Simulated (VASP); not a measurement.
# NaSrHfNbO6 (I-4m2) in VASP: a series of runs

The runs below take NaSrHfNbO6 through single point, with HSE06.

Everything below comes from runs of VASP 6.6.1. Logs are shortened: lines on timing, memory, paths and dates and some standing lists are left out, and cuts for length are marked.

**1. The cell of the first run**

It takes space group I-4m2 (No. 119, tetragonal). The conventional cell has a = 5.656 Å, b = 5.656 Å, c = 8.162 Å, α = 90.00°, β = 90.00°, γ = 90.00°. Na (site symmetry -4m2) has 12 O at 2.83 to 2.86 Å and 4 Hf at 3.49 Å and 4 Nb at 3.49 Å within 3.7 Å. Sr (site symmetry -4m2) has 12 O at 2.83 to 2.86 Å and 4 Hf at 3.49 Å and 4 Nb at 3.49 Å within 3.7 Å. Hf (site symmetry -4m2) has 6 O at 2.04 to 2.08 Å within 2.7 Å. Within 2.6 Å of Nb (site symmetry -4m2) lie 6 O at 1.96 to 2.00 Å. O (site symmetry 2) has 1 Nb at 1.96 Å and 1 Hf at 2.04 Å within 2.6 Å. O (site symmetry 2mm) has 1 Nb at 2.00 Å and 1 Hf at 2.08 Å within 2.6 Å.

**2. Single point, HSE06 (biaxial xy strain -2.0%)**

POSCAR

```
NaSrHfNbO6
1.0
    0.0000000000      3.9992652126      4.0808828700
    3.9992652126      0.0000000000      4.0808828700
    3.9992652126      3.9992652126      0.0000000000
Na Sr Hf Nb O
1 1 1 1 6
Direct
    0.7500000000      0.7500000000      0.7500000000
    0.2500000000      0.2500000000      0.2500000000
    0.0000000000      0.0000000000      0.0000000000
    0.5000000000      0.5000000000      0.5000000000
    0.7449535393      0.2550464607      0.2550464607
    0.2550464607      0.7449535393      0.7449535393
    0.7449705246      0.7449705246      0.2550294754
    0.2550294754      0.2550294754      0.7449705246
    0.2550464607      0.7449535393      0.2550464607
    0.7449535393      0.2550464607      0.7449535393
```

INCAR.step1

```
SYSTEM = NaSrHfNbO6
PREC = Accurate ; ENCUT = 520
EDIFF = 1E-5 ; ISMEAR = 0
SIGMA = 0.01 ; LREAL = .False.
LASPH = .True. ; NELM = 80
ALGO = Normal ; ISIF = 2
LWAVE = .True. ; LCHARG = .False.
NBANDS = 49 ; GGA = PE
LUSENCCL = .False.
```

INCAR.step2

```
SYSTEM = NaSrHfNbO6
PREC = Accurate ; ENCUT = 520
EDIFF = 1E-7 ; ISMEAR = 0
SIGMA = 0.01 ; LREAL = .False.
LASPH = .True. ; NELM = 80
ALGO = Normal ; ISIF = 2
LWAVE = .False. ; LCHARG = .False.
GGA = PE ; LHFCALC = .True.
HFSCREEN = 0.2079 ; PRECFOCK = Fast
NBANDS = 49 ; ISTART = 1
LUSENCCL = .False.
```

KPOINTS

```
regular mesh
0
Gamma
  4 4 4
  0 0 0
```

Potentials or basis: VASP PAW PBE potentials, release 64 (Na_pv, Sr_sv, Hf_pv, Nb_sv, O).

Launch:

```
cat potpaw_PBE.64/Na_pv/POTCAR potpaw_PBE.64/Sr_sv/POTCAR potpaw_PBE.64/Hf_pv/POTCAR potpaw_PBE.64/Nb_sv/POTCAR potpaw_PBE.64/O/POTCAR > POTCAR
cp INCAR.step1 INCAR
mpirun -np 1 vasp_std > vasp.out
cp INCAR.step2 INCAR
mpirun -np 1 vasp_std > vasp.out
```

OUTCAR:

```text
SYSTEM = NaSrHfNbO6
   PREC = Accurate
   ENCUT = 520
   EDIFF = 1E-7
   ISMEAR = 0
   LREAL = .False.
   LASPH = .True.
   NELM = 80
   ISIF = 2
   GGA = PE
   LHFCALC = .True.
   HFSCREEN = 0.2079
   PRECFOCK = Fast
   ISTART = 1

 ion  position               nearest neighbor table
   1  0.750  0.750  0.750-
   2  0.250  0.250  0.250-   8 2.83   8 2.83   7 2.83   7 2.83   5 2.86  10 2.86   6 2.86   9 2.86
                             9 2.86   5 2.86   6 2.86  10 2.86   4 3.49   3 3.49   3 3.49   3 3.49
   3  0.000  0.000  0.000-   5 2.04   6 2.04   9 2.04  10 2.04   7 2.08   8 2.08   2 3.49   2 3.49
                             2 3.49   2 3.49
   4  0.500  0.500  0.500-   5 1.96   6 1.96   9 1.96  10 1.96   7 2.00   8 2.00   2 3.49   2 3.49
                             2 3.49   2 3.49
   5  0.745  0.255  0.255-   4 1.96   3 2.04   2 2.86   2 2.86
   6  0.255  0.745  0.745-   4 1.96   3 2.04   2 2.86   2 2.86
   7  0.745  0.745  0.255-   4 2.00   3 2.08   2 2.83   2 2.83
   8  0.255  0.255  0.745-   4 2.00   3 2.08   2 2.83   2 2.83
   9  0.255  0.745  0.255-   4 1.96   3 2.04   2 2.86   2 2.86
  10  0.745  0.255  0.745-   4 1.96   3 2.04   2 2.86   2 2.86

  LATTYP: Found a body centered tetragonal cell.
 ALAT       =     5.6558151032
 C/A-ratio  =     1.4430750636

  Lattice vectors:

 A1 = (  -3.9992652126,   0.0000000000,   4.0808828700)
 A2 = (   3.9992652126,   0.0000000000,   4.0808828700)
 A3 = (   0.0000000000,   3.9992652126,  -4.0808828700)

Analysis of symmetry for initial positions (statically):
=====================================================================
 Subroutine PRICEL returns:
 Original cell was already a primitive cell.

 Routine SETGRP: Setting up the symmetry group for a
 body centered tetragonal supercell.

 Subroutine GETGRP returns: Found  8 space group operations
 (whereof  8 operations were pure point group operations)
 out of a pool of 16 trial point group operations.

The static configuration has the point symmetry D_2d.

Analysis of symmetry for dynamics (positions and initial velocities):
=====================================================================
 Subroutine PRICEL returns:
 Original cell was already a primitive cell.

 Routine SETGRP: Setting up the symmetry group for a
 body centered tetragonal supercell.

 Subroutine GETGRP returns: Found  8 space group operations
 (whereof  8 operations were pure point group operations)
 out of a pool of 16 trial point group operations.

The dynamic configuration has the point symmetry D_2d.

 Subroutine INISYM returns: Found  8 space group operations
 (whereof  8 operations are pure point group operations),
 and found     1 'primitive' translations

----------------------------------------------------------------------------------------

                                     Primitive cell

  volume of cell :     130.5403

  direct lattice vectors                    reciprocal lattice vectors
     0.000000000  3.999265213  4.080882870    -0.125022966  0.125022966  0.122522507
     3.999265213  0.000000000  4.080882870     0.125022966 -0.125022966  0.122522507
     3.999265213  3.999265213  0.000000000     0.125022966  0.125022966 -0.122522507

  length of vectors
     5.713818972  5.713818972  5.655815103     0.215112178  0.215112178  0.215112178

  position of ions in fractional coordinates (direct lattice)
     0.750000000  0.750000000  0.750000000
     0.250000000  0.250000000  0.250000000
     0.000000000  0.000000000  0.000000000
     0.500000000  0.500000000  0.500000000
     0.744953539  0.255046461  0.255046461
     0.255046461  0.744953539  0.744953539
     0.744970525  0.744970525  0.255029475
     0.255029475  0.255029475  0.744970525
     0.255046461  0.744953539  0.255046461
     0.744953539  0.255046461  0.744953539

  ion indices of the primitive-cell ions
   primitive index   ion index
                 1           1
                 2           2
                 3           3
                 4           4
                 5           5
                 6           6
                 7           7
                 8           8
                 9           9
                10          10

----------------------------------------------------------------------------------------

 KPOINTS: regular mesh

Automatic generation of k-mesh.
 Grid dimensions read from file:
 generate k-points for:    4    4    4

 Generating k-lattice:

  Cartesian coordinates                     Fractional coordinates (reciprocal lattice)
    -0.031255742  0.031255742  0.030630627     0.250000000  0.000000000  0.000000000
     0.031255742 -0.031255742  0.030630627     0.000000000  0.250000000  0.000000000
     0.031255742  0.031255742 -0.030630627     0.000000000  0.000000000  0.250000000

  Length of vectors
     0.053778044  0.053778044  0.053778044

  Shift w.r.t. Gamma in fractional coordinates (k-lattice)
     0.000000000  0.000000000  0.000000000

 Subroutine IBZKPT returns following result:
 ===========================================

 Found     13 irreducible k-points:

 Following reciprocal coordinates:
            Coordinates               Weight
  0.000000  0.000000  0.000000      1.000000
  0.250000  0.000000  0.000000      8.000000
  0.500000  0.000000  0.000000      4.000000
  0.250000  0.250000  0.000000      2.000000
  0.500000  0.250000  0.000000      8.000000
 -0.250000  0.250000  0.000000      4.000000
  0.500000  0.500000  0.000000      1.000000
  0.250000  0.000000  0.250000      4.000000
  0.500000  0.000000  0.250000     16.000000
 -0.250000  0.000000  0.250000      8.000000
 -0.250000  0.500000  0.250000      4.000000
  0.500000  0.000000  0.500000      2.000000
 -0.250000  0.250000  0.500000      2.000000
   k-points           NKPTS =     13   k-points in BZ     NKDIM =     64   number of bands    NBANDS=     49
   number of dos      NEDOS =    301   number of ions     NIONS =     10
   total plane-waves  NPLWV =  74088
   dimension x,y,z NGX =    42 NGY =   42 NGZ =   42
   dimension x,y,z NGXF=    84 NGYF=   84 NGZF=   84
   ions per type =               1   1   1   1   6
   NGX,Y,Z   is equivalent  to a cutoff of  12.22, 12.22, 12.35 a.u.
   NGXF,Y,Z  is equivalent  to a cutoff of  24.44, 24.44, 24.69 a.u.
 SYSTEM =  NaSrHfNbO6
   PREC   = accura    normal or accurate (medium, high low for compatibility)
   ISTART =      1    job   : 0-new  1-cont  2-samecut
   ICHARG =      0    charge: 1-file 2-atom 10-const
   ISPIN  =      1    spin polarized calculation?
   LNONCOLLINEAR =      F non collinear calculations
   LSORBIT =      F    spin-orbit coupling
   LASPH  =      T    aspherical Exc in radial PAW
   ENCUT  =  520.0 eV  38.22 Ry    6.18 a.u.  10.62 10.62 10.52*2*pi/ulx,y,z
   NELM   =     80;   NELMIN=  2; NELMDL=  0     # of ELM steps
   EDIFF  = 0.1E-06   stopping-criterion for ELM
   LREAL  =      F    real-space projection
   EDIFFG = 0.1E-05   stopping-criterion for IOM
   NSW    =      0    number of steps for IOM
   IBRION =     -1    ionic relax: 0-MD 1-quasi-New 2-CG
   NFREE  =      0    steps in history (QN), initial steepest desc. (CG)
   ISIF   =      2    stress and relaxation
   ISYM   =      3    0-nonsym 1-usesym 2-fastsym
   POTIM  = 0.5000    time-step for ionic-motion
   TEBEG  =    0.0;   TEEND  =   0.0 temperature during run
   PSTRESS=    0.0 pullay stress
   NELECT =      76.0000    total number of electrons
   NUPDOWN=      -1.0000    fix difference up-down
   EMIN   =  10.00;   EMAX   =-10.00  energy-range for DOS
   EFERMI =   0.00;   METHOD = LEGACY
   ISMEAR =     0;   SIGMA  =   0.01  broadening in eV -4-tet -1-fermi 0-gaus
   EFERMI_NEDOS =   21; number of points for ismear=-14 and -15
   IALGO  =     38    algorithm
   IMIX   =      1    mixing-type and parameters
     AMIX     =   0.40;   BMIX     =  1.00
     AMIX_MAG =   1.60;   BMIX_MAG =  1.00
  volume/ion in A,a.u.               =      13.05        88.09
  Fermi-wavevector in a.u.,A,eV,Ry     =   1.366987  2.583232 25.424589  1.868655
  Thomas-Fermi vector in A             =   2.493080
   LORBIT       =      0    0 simple, 1 ext, 2 COOP (PROOUT), +10 PAW based schemes
   GGA     = PE    functional components
   LHFCALC =     T    Hartree Fock is set to
   PRECFOCK=fast      Normal, Fast or Accurate (Low or Medium for compatibility)
   ENCUT4O =  -1.0   cutoff for four orbital integrals eV
   NKREDX  =     1    reduce k-point grid by
   NKREDY  =     1    reduce k-point grid by
   NKREDZ  =     1    reduce k-point grid by
   AEXX    =    0.2500 exact exchange contribution
   HFSCREEN=    0.2079 screening length (either q_TF or 0.3 A-1)
   HFSCREENC=   0.2079 screening length for correlation (either q_TF or 0.3 A-1)
   ENCUTFOCK=  -1.0 apply spherical cutoff to Coloumb kernel
   IVDW    =     0    specifies the selected vdW correction
   LEPSILON=     F    determine dielectric tensor
   LRPA    =     F    only Hartree local field effects (RPA)
 non-spin polarized calculation
 Gauss-broadening in eV      SIGMA  =   0.01
  energy-cutoff  :      520.00
  volume of cell :      130.54
 maximum number of plane-waves:      3533
  NGX = 24; NGY = 24; NGZ = 24

 number of electron      75.9999994 magnetization

 Free energy of the ion-electron system (eV)
  ---------------------------------------------------
  ext. energy  EPLUGINS =         0.00000000
  ---------------------------------------------------
  free energy    TOTEN  =       -98.82842124 eV

  energy without entropy =      -98.82842124  energy(sigma->0) =      -98.82842124

 E-fermi :   2.0178     XC(G=0):  -8.6853

 val. band max:        1.9108952436   @ k =   0.0000   0.0000   0.0000
 cond. band min:       5.8626112328   @ k =   0.0000   0.0000   0.0000
 fundamental gap:      3.9517159892
 Fermi energy:         2.0177806042

 k-point     1 :       0.0000    0.0000    0.0000
  band No.  band energies     occupation
      1     -56.1172      2.00000
      2     -33.2305      2.00000
      3     -30.9166      2.00000
      4     -30.9166      2.00000
      5     -30.8363      2.00000
      6     -28.5747      2.00000
[... 41 lines left out ...]
     48      10.5138      0.00000
     49      10.7967      0.00000

 k-point     2 :       0.2500    0.0000    0.0000
  band No.  band energies     occupation
      1     -56.1172      2.00000
      2     -33.2310      2.00000
      3     -30.9154      2.00000
      4     -30.9151      2.00000
      5     -30.8355      2.00000
      6     -28.5779      2.00000
[... 41 lines left out ...]
     48      11.2544      0.00000
     49      11.3334      0.00000

 k-point     3 :       0.5000    0.0000    0.0000
  band No.  band energies     occupation
      1     -56.1173      2.00000
      2     -33.2315      2.00000
      3     -30.9142      2.00000
      4     -30.9136      2.00000
      5     -30.8346      2.00000
      6     -28.5811      2.00000
[... 41 lines left out ...]
     48      11.0695      0.00000
     49      12.2635      0.00000

 k-point     4 :       0.2500    0.2500    0.0000
  band No.  band energies     occupation
      1     -56.1172      2.00000
      2     -33.2312      2.00000
      3     -30.9171      2.00000
      4     -30.9171      2.00000
      5     -30.8339      2.00000
      6     -28.5747      2.00000
[... 405 lines left out ...]
     48      11.3836      0.00000
     49      11.8922      0.00000

 k-point    12 :       0.5000    0.0000    0.5000
  band No.  band energies     occupation
      1     -56.1173      2.00000
      2     -33.2319      2.00000
      3     -30.9179      2.00000
      4     -30.9156      2.00000
      5     -30.8373      2.00000
      6     -28.5746      2.00000
[... 41 lines left out ...]
     48      11.2701      0.00000
     49      11.5499      0.00000

 k-point    13 :      -0.2500    0.2500    0.5000
  band No.  band energies     occupation
      1     -56.1172      2.00000
      2     -33.2319      2.00000
      3     -30.9182      2.00000
      4     -30.9153      2.00000
      5     -30.8354      2.00000
      6     -28.5743      2.00000
[... 41 lines left out ...]
     48      11.4050      0.00000
     49      11.7630      0.00000

------------------------ aborting loop because EDIFF is reached ----------------------------------------

  FORCE on cell =-STRESS in cart. coord.  units (eV):
  Direction    XX          YY          ZZ          XY          YZ          ZX
  --------------------------------------------------------------------------------------
  -------------------------------------------------------------------------------------
  Total        1.2144672      1.2144672     -3.7269039      0.0000000     -0.0000000      0.0000000
  in kB       14.9056817     14.9056817    -45.7419039      0.0000000     -0.0000000      0.0000000
  external PRESSURE =      -5.3101802 kB  Pullay stress =       0.0000000 kB

 VOLUME and BASIS-vectors are now :
 -----------------------------------------------------------------------------
  energy-cutoff  :      520.00
  volume of cell :      130.54
      direct lattice vectors                 reciprocal lattice vectors
     0.000000000  3.999265213  4.080882870    -0.125022966  0.125022966  0.122522507
     3.999265213  0.000000000  4.080882870     0.125022966 -0.125022966  0.122522507
     3.999265213  3.999265213  0.000000000     0.125022966  0.125022966 -0.122522507

 POSITION                                       TOTAL-FORCE (eV/Angst)
 -----------------------------------------------------------------------------------
      5.99890      5.99890      6.12132        -0.000000      0.000000     -0.000000
      1.99963      1.99963      2.04044        -0.000000     -0.000000     -0.000000
      0.00000      0.00000      0.00000        -0.000000     -0.000000     -0.000000
      3.99927      3.99927      4.08088        -0.000000      0.000000     -0.000000
      2.04000      3.99927      4.08088         0.083836      0.000000      0.000000
      5.95853      3.99927      4.08088        -0.083836      0.000000      0.000000
      3.99927      3.99927      6.08027        -0.000000      0.000000     -0.077951
      3.99927      3.99927      2.08149        -0.000000      0.000000      0.077951
      3.99927      2.04000      4.08088         0.000000      0.083836      0.000000
      3.99927      5.95853      4.08088         0.000000     -0.083836      0.000000
 -----------------------------------------------------------------------------------
    total drift:                               -0.000000     -0.000000     -0.000000

  FREE ENERGIE OF THE ION-ELECTRON SYSTEM (eV)
  ---------------------------------------------------
  free  energy   TOTEN  =       -98.8284212359 eV

  energy  without entropy=      -98.8284212359  energy(sigma->0) =      -98.82842124
```

Wall time 20 min (1 × NVIDIA H100 80GB with 1 thread of AMD EPYC 7R13 (Zen 3), shared host); peak memory 1.4 GiB.

Results:

```
Free energy            : -98.8284 eV
Pressure               : -0.5 GPa
Largest force          : 0.084 eV/Å
Band gap on the k mesh : 3.95 eV, direct
```

Forces in eV/Å, atoms in the order of the input:
```
Na   0.000  0.000  0.000
Sr   0.000  0.000  0.000
Hf   0.000  0.000  0.000
Nb   0.000  0.000  0.000
O    0.084  0.000  0.000
O   -0.084  0.000  0.000
O    0.000  0.000 -0.078
O    0.000  0.000  0.078
O    0.000  0.084  0.000
O    0.000 -0.084  0.000
```

Stress tensor (GPa, compression positive):
```
 1.49  0.00  0.00
 0.00  1.49  0.00
 0.00  0.00 -4.57
```

Levels at points of the mesh, in eV from the valence-band top:
```csv
k point,band 36,band 37,band 38,band 39,band 40,band 41
"(0.00, 0.00, 0.00)",-0.01,0.00,0.00,3.95,3.95,4.00
"(0.50, 0.00, 0.00)",-0.76,-0.74,-0.48,5.31,5.48,5.55
"(0.50, 0.50, 0.00)",-0.80,-0.80,-0.04,4.17,5.99,5.99
"(0.50, 0.00, 0.50)",-0.79,-0.77,-0.05,4.15,6.00,6.13
```

Caveat: the cell differs from its parent crystal (biaxial xy strain -2.0%); the PAW data sets were made with another functional, which shifts forces and pressure a little; spin-orbit coupling is left out, which moves the levels of the heavy elements.

**3. Single point, HSE06 (uniaxial x strain +4.0%)**

POSCAR

```
NaSrHfNbO6
1.0
    0.0000000000      4.0808828700      4.0808828700
    4.2441181848      0.0000000000      4.0808828700
    4.2441181848      4.0808828700      0.0000000000
Na Sr Hf Nb O
1 1 1 1 6
Direct
    0.7500000000      0.7500000000      0.7500000000
    0.2500000000      0.2500000000      0.2500000000
    0.0000000000      0.0000000000      0.0000000000
    0.5000000000      0.5000000000      0.5000000000
    0.7443057027      0.2556942973      0.2556942973
    0.2556942973      0.7443057027      0.7443057027
    0.7443662863      0.7443662863      0.2556337137
    0.2556337137      0.2556337137      0.7443662863
    0.2556337137      0.7443662863      0.2556337137
    0.7443662863      0.2556337137      0.7443662863
```

INCAR.step1

```
SYSTEM = NaSrHfNbO6
ALGO = Normal
EDIFF = 1E-5
ENCUT = 520
GGA = PE
ISIF = 2
ISMEAR = 0
LASPH = .True.
LREAL = .False.
LUSENCCL = .False.
LWAVE = .True.
NBANDS = 49
NELM = 100
PREC = Accurate
SIGMA = 0.01
```

INCAR.step2

```
SYSTEM = NaSrHfNbO6
ALGO = Normal
EDIFF = 1E-6
ENCUT = 520
GGA = PE
HFSCREEN = 0.2079
ISIF = 2
ISMEAR = 0
ISTART = 1
LASPH = .True.
LCHARG = .True.
LELF = .True.
LHFCALC = .True.
LREAL = .False.
LUSENCCL = .False.
LVHAR = .True.
LWAVE = .False.
NBANDS = 49
NELM = 100
PREC = Accurate
PRECFOCK = Fast
SIGMA = 0.01
```

KPOINTS

```
k-points
0
Gamma
  4 4 4
  0 0 0
```

Potentials or basis: VASP PAW PBE potentials, release 64 (Na_pv, Sr_sv, Hf_pv, Nb_sv, O).

Launch:

```
cat potpaw_PBE.64/Na_pv/POTCAR potpaw_PBE.64/Sr_sv/POTCAR potpaw_PBE.64/Hf_pv/POTCAR potpaw_PBE.64/Nb_sv/POTCAR potpaw_PBE.64/O/POTCAR > POTCAR
cp INCAR.step1 INCAR
mpirun -np 1 vasp_std > vasp.out
cp INCAR.step2 INCAR
mpirun -np 1 vasp_std > vasp.out
```

It used 840 s of CPU time on 1 × NVIDIA H100 80GB with 1 thread of AMD EPYC 7R13 Processor (Zen 3), on a shared host.

Results (log left out):

```yaml
Free_energy: -98.2825 eV
Pressure: -12.8 GPa
Largest_force: 0.099 eV/Å
Band_gap_on_the_k_mesh: 3.72 eV, direct
```

Forces on the atoms (eV/Å):
```
Na   0.000  0.000  0.000
Sr   0.000  0.000  0.000
Hf   0.000  0.000  0.000
Nb   0.000  0.000  0.000
O    0.098  0.000  0.000
O   -0.098  0.000  0.000
O    0.000  0.000 -0.099
O    0.000  0.000  0.099
O    0.000  0.099  0.000
O    0.000 -0.099  0.000
```

Stress tensor (GPa, compression positive):
```
-18.06   0.00   0.00
  0.00 -10.20   0.00
  0.00   0.00 -10.20
```

Levels at points of the mesh, in eV from the valence-band top:
```
           k point  band 35  band 36  band 37  band 38  band 39  band 40  band 41  band 42
(0.00, 0.00, 0.00)    -0.63    -0.02     0.00     0.00     3.72     3.72     3.80     5.85
(0.50, 0.00, 0.00)    -0.73    -0.68    -0.65    -0.42     4.89     5.06     5.18     6.94
(0.50, 0.50, 0.00)    -1.50    -0.79    -0.75    -0.05     3.88     5.45     5.70     7.45
(0.00, 0.50, 0.50)    -1.47    -0.84    -0.84    -0.05     3.92     5.43     5.43     7.50
```

Caveat: the cell differs from its parent crystal (uniaxial x strain +4.0%); the PAW data sets were made with another functional, which shifts forces and pressure a little; spin-orbit coupling is left out, which moves the levels of the heavy elements. A k mesh can miss the band edges.
